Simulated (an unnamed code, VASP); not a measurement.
**One calculation of Cu3Pd, two programs**

```
Cu Pd
1.0
     3.72063    0.00000    0.00000
     0.00000    3.72063    0.00000
     0.00000    0.00000    3.72063
Cu Pd
3 1
Direct
  0.00000 0.50000 0.50000
  0.50000 0.00000 0.50000
  0.50000 0.50000 0.00000
  0.00000 0.00000 0.00000
```

Alike in both runs: functional PBE; k mesh 9 × 9 × 9; occupations fermi-dirac, width 0.05 eV; no spin polarisation.

The unnamed code relaxed the structure, and its values are those at the end. VASP's run is a single point on that final structure, the one shown.

```csv
,VASP,unnamed code
version,VASP 6.6.1,unnamed code
potentials or method,"VASP PAW PBE potentials, release 64 (Cu, Pd), cutoff 520 eV","all-electron LAPW, scalar-relativistic"
```

The unnamed code gave:

```
pressure (GPa) : 0.0
```

Estimate VASP's values.

pressure (GPa): 0.4.

The unnamed code ran all-electron here, so the differences hold the error of VASP's frozen core and of both bases.

Run times:

- unnamed code: 131 s of wall time on 1 thread of an Arm Neoverse V1, started by `dft run input.yaml --threads 1 --pin off --max-ram 3072MiB --backend cpu --events-out ev --progress --plain --runs-dir out`.

Each time is that of a single run on a host shared with other jobs, which can slow it. The unnamed code's time covers its whole relaxation, of 5 steps. The unnamed code was a development build. These times show the scale of the cost.
